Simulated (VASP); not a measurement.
# MgCd3 in VASP: further runs

The runs below take MgCd3 through single point, relaxation of the atoms, with PBEsol.

Everything below comes from runs of VASP 6.6.1. Logs are shortened: lines on timing, memory, paths and dates and some standing lists are left out, and cuts for length are marked.

### Step 1. The cell of the first run

The typed cell holds 4 atoms: a = 4.395 Å, b = 4.395 Å, c = 4.395 Å, α = 90.00°, β = 90.00°, γ = 90.00°.

### Step 2. Single point, PBEsol

Contents of INCAR:

```
SYSTEM = MgCd3
  PREC = Accurate
  ENCUT = 520
  EDIFF = 1E-7
  ISMEAR = 1
  SIGMA = 0.1
  LREAL = .FALSE.
  LASPH = .TRUE.
  NELM = 80
  ALGO = Normal
  ISIF = 2
  LWAVE = .FALSE.
  LCHARG = .FALSE.
  GGA = PS
  NBANDS = 27
```

Contents of KPOINTS:

```
regular mesh
0
G
  4 4 4
  0 0 0
```

Contents of POSCAR:

```
MgCd3
1.0
    4.3949820000      0.0000000000      0.0000000000
    0.0000000000      4.3949820000      0.0000000000
    0.0000000000      0.0000000000      4.3949820000
Mg Cd
1 3
Direct
    0.0002546939      0.0000029524     -0.0000310039
    0.5004096496      0.4999371400     -0.0000053714
    0.5000000000      0.0000000000      0.5000000000
    0.0002397642      0.5000760150      0.4999830422
```

Potentials or basis: VASP PAW PBE potentials, release 64 (Mg, Cd).

Started as:

```
cat potpaw_PBE.64/Mg/POTCAR potpaw_PBE.64/Cd/POTCAR > POTCAR
mpirun -np 1 vasp_std > vasp.out
```

OUTCAR:

```text
SYSTEM = MgCd3
   PREC = Accurate
   ENCUT = 520
   EDIFF = 1E-7
   ISMEAR = 1
   LREAL = .FALSE.
   LASPH = .TRUE.
   NELM = 80
   ISIF = 2
   GGA = PS

 ion  position               nearest neighbor table
   1  0.000  0.000  1.000-   3 3.11   3 3.11   2 3.11   2 3.11   4 3.11   4 3.11   4 3.11   4 3.11
                             2 3.11   2 3.11   3 3.11   3 3.11
   2  0.500  0.500  1.000-   1 3.11   4 3.11   4 3.11   1 3.11   3 3.11   3 3.11   3 3.11   3 3.11
                             1 3.11   4 3.11   4 3.11   1 3.11
   3  0.500  0.000  0.500-   4 3.11   1 3.11   1 3.11   4 3.11   2 3.11   2 3.11   2 3.11   2 3.11
                             4 3.11   1 3.11   1 3.11   4 3.11
   4  0.000  0.500  0.500-   3 3.11   2 3.11   3 3.11   2 3.11   1 3.11   1 3.11   1 3.11   1 3.11
                             2 3.11   3 3.11   2 3.11   3 3.11

  LATTYP: Found a simple cubic cell.
 ALAT       =     4.3949820000

  Lattice vectors:

 A1 = (   4.3949820000,   0.0000000000,   0.0000000000)
 A2 = (   0.0000000000,   4.3949820000,   0.0000000000)
 A3 = (   0.0000000000,   0.0000000000,   4.3949820000)

Analysis of symmetry for initial positions (statically):
=====================================================================
 Subroutine PRICEL returns:
 Original cell was already a primitive cell.

 Routine SETGRP: Setting up the symmetry group for a
 simple cubic supercell.

 Subroutine GETGRP returns: Found  1 space group operations
 (whereof  1 operations were pure point group operations)
 out of a pool of 48 trial point group operations.

The static configuration has the point symmetry C_1 .

Analysis of symmetry for dynamics (positions and initial velocities):
=====================================================================
 Subroutine PRICEL returns:
 Original cell was already a primitive cell.

 Routine SETGRP: Setting up the symmetry group for a
 simple cubic supercell.

 Subroutine GETGRP returns: Found  1 space group operations
 (whereof  1 operations were pure point group operations)
 out of a pool of 48 trial point group operations.

The dynamic configuration has the point symmetry C_1 .

 Subroutine INISYM returns: Found  1 space group operations
 (whereof  1 operations are pure point group operations),
 and found     1 'primitive' translations

----------------------------------------------------------------------------------------

                                     Primitive cell

  volume of cell :      84.8929

  direct lattice vectors                    reciprocal lattice vectors
     4.394982000  0.000000000  0.000000000     0.227532217  0.000000000  0.000000000
     0.000000000  4.394982000  0.000000000     0.000000000  0.227532217  0.000000000
     0.000000000  0.000000000  4.394982000     0.000000000  0.000000000  0.227532217

  length of vectors
     4.394982000  4.394982000  4.394982000     0.227532217  0.227532217  0.227532217

  position of ions in fractional coordinates (direct lattice)
     0.000254694  0.000002952  0.999968996
     0.500409650  0.499937140  0.999994629
     0.500000000  0.000000000  0.500000000
     0.000239764  0.500076015  0.499983042

  ion indices of the primitive-cell ions
   primitive index   ion index
                 1           1
                 2           2
                 3           3
                 4           4

----------------------------------------------------------------------------------------

 KPOINTS: regular mesh

Automatic generation of k-mesh.
 Grid dimensions read from file:
 generate k-points for:    4    4    4

 Generating k-lattice:

  Cartesian coordinates                     Fractional coordinates (reciprocal lattice)
     0.056883054  0.000000000  0.000000000     0.250000000  0.000000000  0.000000000
     0.000000000  0.056883054  0.000000000     0.000000000  0.250000000  0.000000000
     0.000000000  0.000000000  0.056883054     0.000000000  0.000000000  0.250000000

  Length of vectors
     0.056883054  0.056883054  0.056883054

  Shift w.r.t. Gamma in fractional coordinates (k-lattice)
     0.000000000  0.000000000  0.000000000

 Subroutine IBZKPT returns following result:
 ===========================================

 Found     36 irreducible k-points:

 Following reciprocal coordinates:
            Coordinates               Weight
  0.000000  0.000000  0.000000      1.000000
  0.250000  0.000000  0.000000      2.000000
  0.000000  0.250000  0.000000      2.000000
  0.000000  0.000000  0.250000      2.000000
  0.500000  0.000000  0.000000      1.000000
  0.000000  0.500000  0.000000      1.000000
[... 16 lines left out ...]
  0.250000  0.250000  0.250000      2.000000
 -0.250000  0.250000  0.250000      2.000000
 [... further k-points ...]
   k-points           NKPTS =     36   k-points in BZ     NKDIM =     36   number of bands    NBANDS=     27
   number of dos      NEDOS =    301   number of ions     NIONS =      4
   total plane-waves  NPLWV =  46656
   dimension x,y,z NGX =    36 NGY =   36 NGZ =   36
   dimension x,y,z NGXF=    72 NGYF=   72 NGZF=   72
   ions per type =               1   3
   NGX,Y,Z   is equivalent  to a cutoff of  13.62, 13.62, 13.62 a.u.
   NGXF,Y,Z  is equivalent  to a cutoff of  27.23, 27.23, 27.23 a.u.
 SYSTEM =  MgCd3
   PREC   = accura    normal or accurate (medium, high low for compatibility)
   ISTART =      0    job   : 0-new  1-cont  2-samecut
   ICHARG =      2    charge: 1-file 2-atom 10-const
   ISPIN  =      1    spin polarized calculation?
   LNONCOLLINEAR =      F non collinear calculations
   LSORBIT =      F    spin-orbit coupling
   LASPH  =      T    aspherical Exc in radial PAW
   ENCUT  =  520.0 eV  38.22 Ry    6.18 a.u.   8.17  8.17  8.17*2*pi/ulx,y,z
   NELM   =     80;   NELMIN=  2; NELMDL= -5     # of ELM steps
   EDIFF  = 0.1E-06   stopping-criterion for ELM
   LREAL  =      F    real-space projection
   EDIFFG = 0.1E-05   stopping-criterion for IOM
   NSW    =      0    number of steps for IOM
   IBRION =     -1    ionic relax: 0-MD 1-quasi-New 2-CG
   NFREE  =      0    steps in history (QN), initial steepest desc. (CG)
   ISIF   =      2    stress and relaxation
   ISYM   =      2    0-nonsym 1-usesym 2-fastsym
   POTIM  = 0.5000    time-step for ionic-motion
   TEBEG  =    0.0;   TEEND  =   0.0 temperature during run
   PSTRESS=    0.0 pullay stress
   NELECT =      38.0000    total number of electrons
   NUPDOWN=      -1.0000    fix difference up-down
   EMIN   =  10.00;   EMAX   =-10.00  energy-range for DOS
   EFERMI =   0.00;   METHOD = LEGACY
   ISMEAR =     1;   SIGMA  =   0.10  broadening in eV -4-tet -1-fermi 0-gaus
   EFERMI_NEDOS =   21; number of points for ismear=-14 and -15
   IALGO  =     38    algorithm
   IMIX   =      4    mixing-type and parameters
     AMIX     =   0.40;   BMIX     =  1.00
     AMIX_MAG =   1.60;   BMIX_MAG =  1.00
  volume/ion in A,a.u.               =      21.22       143.22
  Fermi-wavevector in a.u.,A,eV,Ry     =   1.252311  2.366525 21.337790  1.568283
  Thomas-Fermi vector in A             =   2.386217
   LORBIT       =      0    0 simple, 1 ext, 2 COOP (PROOUT), +10 PAW based schemes
   GGA     = PS    functional components
   LHFCALC =     F    Hartree Fock is set to
   AEXX    =    0.0000 exact exchange contribution
   IVDW    =     0    specifies the selected vdW correction
   LEPSILON=     F    determine dielectric tensor
   LRPA    =     F    only Hartree local field effects (RPA)
 non-spin polarized calculation
 Methfessel and Paxton  Order N= 1 SIGMA  =   0.10
  energy-cutoff  :      520.00
  volume of cell :       84.89
 maximum number of plane-waves:      2320
 NGX is ok and might be reduce to    36
   NGX = 17   NGY = 17   NGZ = 17

 number of electron      37.9999992 magnetization

 Free energy of the ion-electron system (eV)
  ---------------------------------------------------
  ext. energy  EPLUGINS =         0.00000000
  ---------------------------------------------------
  free energy    TOTEN  =        -5.68937117 eV

  energy without entropy =       -5.68018272  energy(sigma->0) =       -5.68630835

 E-fermi :   2.8741     XC(G=0): -10.6791

 val. band max:        2.8737431044   @ k =   0.0000   0.0000   0.2500
 cond. band min:       3.1606042139   @ k =   0.5000   0.5000   0.5000
 fundamental gap:      0.2868611096
 Fermi energy:         2.8740801221

 k-point     1 :       0.0000    0.0000    0.0000
  band No.  band energies     occupation
      1      -6.8031      2.00000
      2      -6.6506      2.00000
      3      -6.6506      2.00000
      4      -6.6506      2.00000
      5      -6.4062      2.00000
      6      -6.4062      2.00000
[... 19 lines left out ...]
     26       9.8834      0.00000
     27       9.8834      0.00000

 k-point     2 :       0.2500    0.0000    0.0000
  band No.  band energies     occupation
      1      -6.6494      2.00000
      2      -6.6065      2.00000
      3      -6.5042      2.00000
      4      -6.5042      2.00000
      5      -6.3731      2.00000
      6      -6.2594      2.00000
[... 19 lines left out ...]
     26       8.3866      0.00000
     27      10.5340      0.00000

 k-point     3 :       0.0000    0.2500    0.0000
  band No.  band energies     occupation
      1      -6.6494      2.00000
      2      -6.6065      2.00000
      3      -6.5042      2.00000
      4      -6.5042      2.00000
      5      -6.3731      2.00000
      6      -6.2594      2.00000
[... 19 lines left out ...]
     26       8.3866      0.00000
     27      10.5340      0.00000

 k-point     4 :       0.0000    0.0000    0.2500
  band No.  band energies     occupation
      1      -6.6494      2.00000
      2      -6.6065      2.00000
      3      -6.5042      2.00000
      4      -6.5042      2.00000
      5      -6.3731      2.00000
      6      -6.2594      2.00000
[... 19 lines left out ...]
     26       8.3866      0.00000
     27      10.5340      0.00000

 k-point     5 :       0.5000    0.0000    0.0000
  band No.  band energies     occupation
      1      -6.5557      2.00000
      2      -6.4594      2.00000
      3      -6.2860      2.00000
      4      -6.2098      2.00000
      5      -6.2098      2.00000
      6      -6.0383      2.00000
[... 19 lines left out ...]
     26      12.1193      0.00000
     27      12.1193      0.00000

 k-point     6 :       0.0000    0.5000    0.0000
  band No.  band energies     occupation
      1      -6.5557      2.00000
      2      -6.4594      2.00000
      3      -6.2860      2.00000
      4      -6.2098      2.00000
      5      -6.2098      2.00000
      6      -6.0383      2.00000
[... 444 lines left out ...]
      1      -6.3363      2.00000
      2      -6.3363      2.00000
      3      -6.2526      2.00000
      4      -6.2477      2.00000
      5      -6.1008      2.00000
      6      -5.9891      2.00000
[... 19 lines left out ...]
     26       7.7930      0.00000
     27       7.8028      0.00000

 k-point    22 :       0.5000    0.0000    0.5000
  band No.  band energies     occupation
      1      -6.3363      2.00000
      2      -6.3363      2.00000
      3      -6.2526      2.00000
      4      -6.2477      2.00000
      5      -6.1008      2.00000
      6      -5.9891      2.00000
[... 19 lines left out ...]
     26       7.7930      0.00000
     27       7.8029      0.00000

 k-point    23 :       0.2500    0.2500    0.2500
  band No.  band energies     occupation
      1      -6.5940      2.00000
      2      -6.3948      2.00000
      3      -6.3946      2.00000
      4      -6.3187      2.00000
      5      -6.2364      2.00000
      6      -6.1169      2.00000
[... 19 lines left out ...]
     26       9.5269      0.00000
     27      11.7038      0.00000

 k-point    24 :      -0.2500    0.2500    0.2500
  band No.  band energies     occupation
      1      -6.5940      2.00000
      2      -6.3947      2.00000
      3      -6.3946      2.00000
      4      -6.3187      2.00000
      5      -6.2364      2.00000
      6      -6.1168      2.00000
[... 19 lines left out ...]
     26       9.5269      0.00000
     27      11.7038      0.00000

 [... further k-points ...]

------------------------ aborting loop because EDIFF is reached ----------------------------------------

  FORCE on cell =-STRESS in cart. coord.  units (eV):
  Direction    XX          YY          ZZ          XY          YZ          ZX
  --------------------------------------------------------------------------------------
  -------------------------------------------------------------------------------------
  Total       -0.6327161     -0.6327043     -0.6327050      0.0000047      0.0000003     -0.0000002
  in kB      -11.9412047    -11.9409835    -11.9409961      0.0000881      0.0000056     -0.0000044
  external PRESSURE =     -11.9410614 kB  Pullay stress =       0.0000000 kB

 VOLUME and BASIS-vectors are now :
 -----------------------------------------------------------------------------
  energy-cutoff  :      520.00
  volume of cell :       84.89
      direct lattice vectors                 reciprocal lattice vectors
     4.394982000  0.000000000  0.000000000     0.227532217  0.000000000  0.000000000
     0.000000000  4.394982000  0.000000000     0.000000000  0.227532217  0.000000000
     0.000000000  0.000000000  4.394982000     0.000000000  0.000000000  0.227532217

 POSITION                                       TOTAL-FORCE (eV/Angst)
 -----------------------------------------------------------------------------------
      0.00112      0.00001      4.39485        -0.000682      0.000057      0.000272
      2.19929      2.19721      4.39496        -0.001167      0.000529      0.000003
      2.19749      0.00000      2.19749         0.002389      0.000091     -0.000211
      0.00105      2.19783      2.19742        -0.000539     -0.000677     -0.000063
 -----------------------------------------------------------------------------------
    total drift:                                0.000008      0.000000      0.000000

  FREE ENERGIE OF THE ION-ELECTRON SYSTEM (eV)
  ---------------------------------------------------
  free  energy   TOTEN  =        -5.6893711715 eV

  energy  without entropy=       -5.6801827204  energy(sigma->0) =       -5.68630835
```

It took 63 s on 1 thread of Intel Xeon Platinum 8259CL at 2.50GHz (Skylake/Cascade Lake), shared host; peak memory 0.24 GiB.

What came out:

```
Free energy            : -5.6894 eV
Pressure               : -1.2 GPa
Band gap on the k mesh : zero (bands 19 and 20 overlap by 3.30 eV)
```

Forces on the atoms (eV/Å):
```
Mg  -0.001  0.000  0.000
Cd  -0.001  0.001  0.000
Cd   0.002  0.000  0.000
Cd  -0.001 -0.001  0.000
```

Levels at points of the mesh, in eV from the Fermi level:
```tsv
k point	band 15	band 16	band 17	band 18	band 19	band 20	band 21	band 22	band 23	band 24
(0.00, 0.00, 0.00)	-8.09	-8.09	-0.72	-0.72	-0.72	0.92	0.92	2.64	7.00	7.00
(0.50, 0.00, 0.00)	-8.09	-6.52	-6.16	1.58	1.58	2.25	2.30	2.30	2.78	3.01
(0.00, 0.50, 0.00)	-8.09	-6.52	-6.16	1.58	1.58	2.25	2.30	2.30	2.78	3.01
(0.00, 0.00, 0.50)	-8.09	-6.52	-6.16	1.58	1.58	2.25	2.30	2.30	2.78	3.01
(0.50, 0.50, 0.00)	-8.56	-4.59	-4.00	-4.00	-3.41	3.75	3.75	4.61	4.76	4.90
(0.00, 0.50, 0.50)	-8.56	-4.59	-4.00	-4.00	-3.41	3.75	3.75	4.61	4.76	4.90
(0.50, 0.00, 0.50)	-8.56	-4.59	-4.00	-4.00	-3.41	3.75	3.75	4.61	4.76	4.90
(0.50, 0.50, 0.50)	-8.20	-2.37	-2.26	-2.26	-2.26	-1.73	-1.73	-1.73	0.29	12.60
```

Caveat: the PAW data sets were made with another functional, which shifts forces and pressure a little.

[end of part 1 of 2]

The gap in the log of VASP goes by the Fermi energy; the results here count the filled bands.